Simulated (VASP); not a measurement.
# ScIr3 (Pm-3m) in VASP: further runs, part 2 of 2

VASP 6.6.1.

**3. Relaxation of cell and atoms, r2SCAN+rVV10**

INCAR reads:

```
PREC = Accurate ; ENCUT = 600
EDIFF = 1E-7 ; ISMEAR = 1
SIGMA = 0.1 ; LREAL = F
LASPH = T ; NELM = 80
ALGO = Normal ; ISIF = 3
LWAVE = F ; LCHARG = F
METAGGA = R2SCAN ; LMIXTAU = T
LUSE_VDW = T ; IVDW_NL = 2
BPARAM = 11.95 ; CPARAM = 0.0093
IBRION = 2 ; NSW = 40
EDIFFG = -0.01
```

KPOINTS reads:

```
Automatic mesh
0
Gamma
  7 7 7
```

POSCAR reads:

```
ScIr3
1.0
    3.9276704000      0.0000000000      0.0000000000
    0.0000000000      3.9276704000      0.0000000000
    0.0000000000      0.0000000000      3.9276704000
Ir Sc
3 1
Direct
    0.5000000000      0.0000000000      0.5000000000
    0.5000000000      0.5000000000      0.0000000000
    0.0000000000      0.5000000000      0.5000000000
    0.0000000000      0.0000000000      0.0000000000
```

Potentials or basis: VASP PAW PBE potentials, release 64 (Ir, Sc_sv).

Started as:

```bash
$ cat potpaw_PBE.64/Ir/POTCAR potpaw_PBE.64/Sc_sv/POTCAR > POTCAR
$ mpirun -np 1 vasp_std > vasp.out
```

OUTCAR:

```text
PREC = Accurate
   ENCUT = 600
   EDIFF = 1E-7
   ISMEAR = 1
   LREAL = F
   LASPH = T
   NELM = 80
   ISIF = 3
   METAGGA = R2SCAN
   IVDW_NL = 2
   BPARAM = 11.95
   IBRION = 2
   NSW = 40
   EDIFFG = -0.01

 ion  position               nearest neighbor table
   1  0.500  0.000  0.500-   2 2.78   3 2.78   4 2.78   2 2.78   4 2.78   2 2.78   3 2.78   2 2.78
                             3 2.78   4 2.78   4 2.78   3 2.78
   2  0.500  0.500  0.000-   1 2.78   3 2.78   4 2.78   1 2.78   3 2.78   1 2.78   4 2.78   1 2.78
                             3 2.78   4 2.78   3 2.78   4 2.78
   3  0.000  0.500  0.500-   1 2.78   2 2.78   4 2.78   2 2.78   4 2.78   1 2.78   4 2.78   4 2.78
                             1 2.78   2 2.78   2 2.78   1 2.78
   4  0.000  0.000  0.000-   1 2.78   2 2.78   3 2.78   1 2.78   3 2.78   2 2.78   3 2.78   3 2.78
                             1 2.78   2 2.78   1 2.78   2 2.78

  LATTYP: Found a simple cubic cell.
 ALAT       =     3.9276704000

  Lattice vectors:

 A1 = (   3.9276704000,   0.0000000000,   0.0000000000)
 A2 = (   0.0000000000,   3.9276704000,   0.0000000000)
 A3 = (   0.0000000000,   0.0000000000,   3.9276704000)

Analysis of symmetry for initial positions (statically):
=====================================================================
[... 166 lines left out ...]

 number of electron      37.9999993 magnetization

 Free energy of the ion-electron system (eV)
  ---------------------------------------------------
  ext. energy  EPLUGINS =         0.00000000
  ---------------------------------------------------
  free energy    TOTEN  =      -170.49486230 eV

  energy without entropy =     -170.49205401  energy(sigma->0) =     -170.49392621

------------------------ aborting loop because EDIFF is reached ----------------------------------------

  FORCE on cell =-STRESS in cart. coord.  units (eV):
  Direction    XX          YY          ZZ          XY          YZ          ZX
  --------------------------------------------------------------------------------------
  -------------------------------------------------------------------------------------
  Total       -0.6313722     -0.6313722     -0.6313722      0.0000000      0.0000000      0.0000000
  in kB      -16.6951726    -16.6951726    -16.6951726      0.0000000      0.0000000      0.0000000
  external PRESSURE =     -16.6951726 kB  Pullay stress =       0.0000000 kB
[... 63 lines left out ...]
--------------------------------------- Ionic step        3  -------------------------------------------

 number of electron      37.9999993 magnetization

 Free energy of the ion-electron system (eV)
  ---------------------------------------------------
  ext. energy  EPLUGINS =         0.00000000
  ---------------------------------------------------
  free energy    TOTEN  =      -170.49687095 eV

  energy without entropy =     -170.49395932  energy(sigma->0) =     -170.49590041

 E-fermi :   8.0866     XC(G=0): -14.3934

 val. band max:        8.0840189027   @ k =   0.4286   0.2857   0.0000
 cond. band min:       8.1070593929   @ k =   0.2857   0.0000   0.0000
 fundamental gap:      0.0230404902
 Fermi energy:         8.0866390999

 k-point     1 :       0.0000    0.0000    0.0000
  band No.  band energies     occupation
      1     -42.2920      2.00000
      2     -20.0271      2.00000
      3     -20.0271      2.00000
      4     -20.0271      2.00000
      5      -1.3449      2.00000
      6       1.6744      2.00000
[... 540 lines left out ...]
  FREE ENERGIE OF THE ION-ELECTRON SYSTEM (eV)
  ---------------------------------------------------
  free  energy   TOTEN  =      -170.4968709497 eV

  energy  without entropy=     -170.4939593181  energy(sigma->0) =     -170.49590041

 reached required accuracy - stopping structural energy minimisation
```

OSZICAR:

```text
N       E                     dE             d eps       ncg     rms          rms(c)
DAV:   1     0.308986894066E+03    0.30899E+03   -0.19339E+04   920   0.203E+03
DAV:   2    -0.131919599556E+03   -0.44091E+03   -0.43497E+03   920   0.564E+02
DAV:   3    -0.178444044136E+03   -0.46524E+02   -0.44955E+02  1417   0.170E+02
[... 39 lines left out ...]
DAV:   8    -0.170496866926E+03   -0.56679E-05   -0.22434E-05  1134   0.459E-02    0.337E-03
DAV:   9    -0.170496870438E+03   -0.35121E-05   -0.32549E-06  1120   0.182E-02    0.718E-04
DAV:  10    -0.170496870615E+03   -0.17710E-06   -0.61056E-07  1119   0.716E-03    0.771E-04
DAV:  11    -0.170496870955E+03   -0.33965E-06   -0.12464E-07   699   0.365E-03    0.246E-04
DAV:  12    -0.170496870950E+03    0.54715E-08   -0.17797E-08   600   0.201E-03
   3 F= -.17049687E+03 E0= -.17049590E+03  d E =-.200864E-02
```

CONTCAR:

```text
ScIr3
   1.00000000000000
     3.9194662227752564    0.0000000000000000    0.0000000000000000
     0.0000000000000000    3.9194662227752564   -0.0000000000000000
     0.0000000000000000    0.0000000000000000    3.9194662227752564
  Ir              Sc
     3     1
Direct
     0.5000000000000000    0.0000000000000000    0.5000000000000000
     0.5000000000000000    0.5000000000000000    0.0000000000000000
     0.0000000000000000    0.5000000000000000    0.5000000000000000
     0.0000000000000000    0.0000000000000000    0.0000000000000000

  0.00000000E+00  0.00000000E+00  0.00000000E+00
  0.00000000E+00  0.00000000E+00  0.00000000E+00
  0.00000000E+00  0.00000000E+00  0.00000000E+00
  0.00000000E+00  0.00000000E+00  0.00000000E+00
```

Run time: 4.8 min. Hardware: 1 thread of Intel Xeon Platinum 8488C (Sapphire Rapids), shared host; peak memory 0.34 GiB.

Results:

- Free energy: -170.4969 eV
- Relaxed volume: 15.05 Å³/atom
- Relaxed cell: a = 3.919 Å, b = 3.919 Å, c = 3.919 Å, α = 90.00°, β = 90.00°, γ = 90.00°
- Space group after relaxing (to 0.05 Å): Pm-3m (No. 221)
- Energy gained by relaxing: 0.5 meV/atom
- Ionic steps: 3
- Pressure after relaxing: 0.0 GPa
- Band gap on the k mesh: none (metal or under the smearing width)

Step by step:
| step | energy change (eV) | largest force (eV/Å) | pressure (GPa) | volume (Å³) |
| --- | --- | --- | --- | --- |
| 1 | 0.0000 | 0.0000 | -1.67 | 60.59 |
| 2 | 0.0123 | 0.0000 | 4.70 | 59.22 |
| 3 | -0.0020 | 0.0000 | 0.00 | 60.21 |

Final structure:
```
Ir Sc
1.0
     3.91947    0.00000    0.00000
     0.00000    3.91947    0.00000
     0.00000    0.00000    3.91947
Ir Sc
3 1
Direct
  0.50000 0.00000 0.50000
  0.50000 0.50000 0.00000
  0.00000 0.50000 0.50000
  0.00000 0.00000 0.00000
```

Caveat: the PAW data sets were made with another functional, which shifts forces and pressure a little; pairwise dispersion overbinds metals, which lowers pressure and volume. The run has no spin-orbit coupling, so splittings on Ir are missing.

**4. Relaxation of the atoms, r2SCAN (atoms moved at random, drawn with an rms of 0.1 Å)**

run.py reads:

```python
from ase.calculators.vasp import Vasp
from ase.io import read

atoms = read('POSCAR')
calc = Vasp(
    directory='calc',
    xc='r2scan',
    pp='PBE',
    setups='recommended',
    prec='Accurate',
    encut=520,
    ediff=1e-07,
    ismear=1,
    sigma=0.1,
    lreal=False,
    lasph=True,
    nelm=80,
    algo='Normal',
    isif=2,
    lwave=False,
    lcharg=False,
    lmixtau=True,
    ibrion=2,
    nsw=40,
    ediffg=-0.02,
    kpts=[5, 5, 5],
    gamma=True,
)
atoms.calc = calc

print('energy (eV):', atoms.get_potential_energy())
print('free energy (eV):', atoms.get_potential_energy(force_consistent=True))
print('forces (eV/A):')
print(atoms.get_forces())
print('stress (eV/A^3, Voigt):', atoms.get_stress())
print('Fermi level (eV):', calc.get_fermi_level())
print('cell (A, degrees):', atoms.cell.cellpar())
print('volume (A^3):', atoms.get_volume())
print('scaled positions:')
print(atoms.get_scaled_positions())
```

POSCAR reads:

```
ScIr3
1.0
    3.9276704000      0.0000000000      0.0000000000
    0.0000000000      3.9276704000      0.0000000000
    0.0000000000      0.0000000000      3.9276704000
Ir Sc
3 1
Direct
    0.5220860000      0.0054150000      0.4835410000
    0.4707180000      0.5223080000     -0.0330180000
   -0.0199210000      0.5021870000      0.4980940000
    0.0201830000      0.0207750000      0.0051160000
```

Started as:

```bash
$ python run.py
```

Wall time 23 min (1 thread of Intel Xeon Platinum 8488C (Sapphire Rapids), shared host); peak memory 0.24 GiB.

The run converged. Its results:

```
Free energy                  : -171.1171 eV
Energy gained by relaxing    : 60.2 meV/atom
Ionic steps                  : 8
Pressure after relaxing      : -0.1 GPa
Largest force after relaxing : 0.011 eV/Å
Band gap on the k mesh       : none (metal or under the smearing width)
```

Forces on the atoms (eV/Å):
```
Ir  -0.001 -0.001 -0.004
Ir   0.003 -0.008  0.007
Ir   0.000  0.004 -0.004
Sc  -0.002  0.005  0.001
```

Step by step:
```tsv
step	energy change (eV)	largest force (eV/Å)	pressure (GPa)
1	0.0000	1.4992	2.93
2	-0.1657	0.6997	1.03
3	-0.2179	0.5502	0.29
4	-0.2210	0.4237	0.29
5	-0.2371	0.1557	0.00
6	-0.2379	0.1580	-0.02
7	-0.2404	0.0511	-0.05
8	-0.2407	0.0108	-0.05
```

Final structure:
```
CELL_PARAMETERS angstrom
3.92767 0.00000 0.00000
0.00000 3.92767 0.00000
0.00000 0.00000 3.92767
ATOMIC_POSITIONS crystal
Ir 0.49829 0.01272 0.48849
Ir 0.49821 0.51281 0.98828
Ir 0.99824 0.51257 0.48851
Sc 0.99832 0.01259 0.98846
```

Levels at points of the mesh, in eV from the Fermi level:
| k point | band 16 | band 17 | band 18 | band 19 | band 20 | band 21 | band 22 | band 23 |
| --- | --- | --- | --- | --- | --- | --- | --- | --- |
| (0.00, 0.00, 0.00) | 0.13 | 1.60 | 2.17 | 2.17 | 2.17 | 3.09 | 3.09 | 3.09 |

Caveat: the PAW data sets were made with another functional, which shifts forces and pressure a little.

**5. Relaxation of cell and atoms, r2SCAN**

INCAR reads:

```
SYSTEM = ScIr3
  PREC = Accurate
  ENCUT = 600
  EDIFF = 1E-6
  ISMEAR = 1
  SIGMA = 0.1
  LREAL = .FALSE.
  LASPH = .TRUE.
  NELM = 60
  ALGO = Normal
  ISIF = 3
  LWAVE = .FALSE.
  LCHARG = .FALSE.
  METAGGA = R2SCAN
  LMIXTAU = .TRUE.
  IBRION = 2
  NSW = 40
  EDIFFG = -0.01
```

KPOINTS reads:

```
regular mesh
0
G
  7 7 7
  0 0 0
```

POSCAR reads:

```
ScIr3
1.0
    3.9276704000      0.0000000000      0.0000000000
    0.0000000000      3.9276704000      0.0000000000
    0.0000000000      0.0000000000      3.9276704000
Ir Sc
3 1
Direct
    0.5000000000      0.0000000000      0.5000000000
    0.5000000000      0.5000000000      0.0000000000
    0.0000000000      0.5000000000      0.5000000000
    0.0000000000      0.0000000000      0.0000000000
```

Started as:

```bash
$ cat potpaw_PBE.64/Ir/POTCAR potpaw_PBE.64/Sc_sv/POTCAR > POTCAR
$ mpirun -np 1 vasp_std > vasp.out
```

Run time: 2.2 min. Hardware: 1 thread of Intel Xeon Platinum 8488C (Sapphire Rapids), shared host; peak memory 0.21 GiB.

The run converged. Its results:

* Free energy: -171.1522 eV
* Relaxed volume: 15.14 Å³/atom
* Relaxed cell: a = 3.927 Å, b = 3.927 Å, c = 3.927 Å, α = 90.00°, β = 90.00°, γ = 90.00°
* Space group after relaxing (to 0.05 Å): Pm-3m (No. 221)
* Energy gained by relaxing: 0.0 meV/atom
* Ionic steps: 3
* Pressure after relaxing: 0.0 GPa
* Band gap on the k mesh: none (metal or under the smearing width)

Final structure:
```yaml
crystal:
  lattice:
    - [3.92730, 0.00000, 0.00000]
    - [0.00000, 3.92730, 0.00000]
    - [0.00000, 0.00000, 3.92730]
  atoms:
    - { symbol: Ir, position: [0.50000, 0.00000, 0.50000] }
    - { symbol: Ir, position: [0.50000, 0.50000, 0.00000] }
    - { symbol: Ir, position: [0.00000, 0.50000, 0.50000] }
    - { symbol: Sc, position: [0.00000, 0.00000, 0.00000] }
```

Levels at points of the mesh, in eV from the Fermi level:
```tsv
k point	band 17	band 18	band 19	band 20	band 21	band 22
(0.00, 0.00, 0.00)	1.55	2.13	2.13	2.13	3.05	3.05
```

Caveat: the PAW data sets were made with another functional, which shifts forces and pressure a little.

**6. Summary**

```tsv
task	level	cell	k mesh	cutoff (eV)	optimiser	gap on the mesh (eV)	pressure (GPa)	relaxed volume (Å³/atom)
relaxation of cell and atoms	revTPSS	relaxed	7 × 7 × 7	600	-	none	-0.1	14.90
relaxation of cell and atoms	r2SCAN+rVV10	relaxed	7 × 7 × 7	600	-	none	0.0	15.05
relaxation of the atoms	r2SCAN	atoms relaxed from: atoms moved at random, drawn with an rms of 0.1 Å	5 × 5 × 5	520	vasp	none	-0.1	-
relaxation of cell and atoms	r2SCAN	relaxed	7 × 7 × 7	600	-	none	0.0	15.14
```

Alike in all rows: potentials or basis VASP PAW PBE potentials, release 64 (Ir, Sc_sv); no spin polarisation; smearing methfessel-paxton 0.1 eV.

Caveats: the PAW data sets were made with another functional, which shifts forces and pressure a little; pairwise dispersion overbinds metals, which lowers pressure and volume (some runs).

Absolute energies hang on the potentials; compare differences alone.
